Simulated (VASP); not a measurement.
# From VASP inputs to the unnamed code: TlF (database structure)

INCAR

```
EDIFF = 1E-7
NSW = 0
NBANDS = 17
PREC = Accurate
GGA = PE
LREAL = .FALSE.
ENCUT = 520
LWAVE = .FALSE.
IBRION = -1
LCHARG = .FALSE.
ISMEAR = -1
LASPH = .TRUE.
NELM = 120
SIGMA = 0.02
ISIF = 2
```

KPOINTS

```
KPOINTS created by Atomic Simulation Environment
0
Gamma
8 8 8
0 0 0
```

KPOINTS_OPT

```
special points
7
Reciprocal
0.0000000000 0.0000000000 0.0000000000 1
0.5000000000 0.0000000000 0.5000000000 1
0.6250000000 0.2500000000 0.6250000000 1
0.3750000000 0.3750000000 0.7500000000 1
0.5000000000 0.5000000000 0.5000000000 1
0.5000000000 0.2500000000 0.7500000000 1
0.0000000000 0.0000000000 0.5000000000 1
```

POSCAR

```
Tl F
 1.0000000000000000
     0.0000000000000000    2.7563566042409402    2.7563566042409402
     2.7563566042409402    0.0000000000000000    2.7563566042409402
     2.7563566042409402    2.7563566042409402    0.0000000000000000
 Tl  F
   1   1
Cartesian
 -0.0000000000000000  0.0000000000000000 -0.0000000000000000
  2.7563566042409402  2.7563566042409402  2.7563566042409402
```

VASP ran with the recommended PBE PAW datasets (20 valence electrons in the cell).

**Question.** Write an unnamed-code input for this cell and level of theory.

**Answer.** 

```yaml
crystal:
  lattice:
    - [0.0, 2.7563566042, 2.7563566042]
    - [2.7563566042, 0.0, 2.7563566042]
    - [2.7563566042, 2.7563566042, 0.0]
  atoms:
    - { symbol: Tl, position: [0.0, 0.0, 0.0] }
    - { symbol: F, position: [0.5, 0.5, 0.5] }
kpoints:
  mp_grid: { grid: [8, 8, 8] }
  band_path:
    path:
      - [0.0, 0.0, 0.0]
      - [0.5, 0.0, 0.5]
      - [0.625, 0.25, 0.625]
      - [0.375, 0.375, 0.75]
      - [0.5, 0.5, 0.5]
      - [0.5, 0.25, 0.75]
      - [0.0, 0.0, 0.5]
    npoints: 1
hamiltonian:
  xc: pbe
scf:
  occupations: { method: fermi_dirac, width: 0.02 }
  n_extra_bands: 4
output:
  forces: true
  stress: true
  eigenvalues: true
```

Other inputs would serve too.

|  | VASP | unnamed code |
| --- | --- | --- |
| gap between bands v and c | 1.94 eV | 1.94 eV |
| least direct gap | 1.94 eV | 1.94 eV |
| pressure | 3.4 GPa | 3.6 GPa |

Datasets and cutoffs are each program's own. VASP's cell holds 20 valence electrons and the unnamed code's 20. The unnamed code's stress includes a Pulay correction; VASP's doesn't.

Timing: the PBE single point behind this (2 atoms in its input) took 25 s of wall time on one MPI rank of Intel Xeon Platinum 8488C. Launch command: `mpirun -np 1 vasp_std`. The host was shared, so the time is rough.
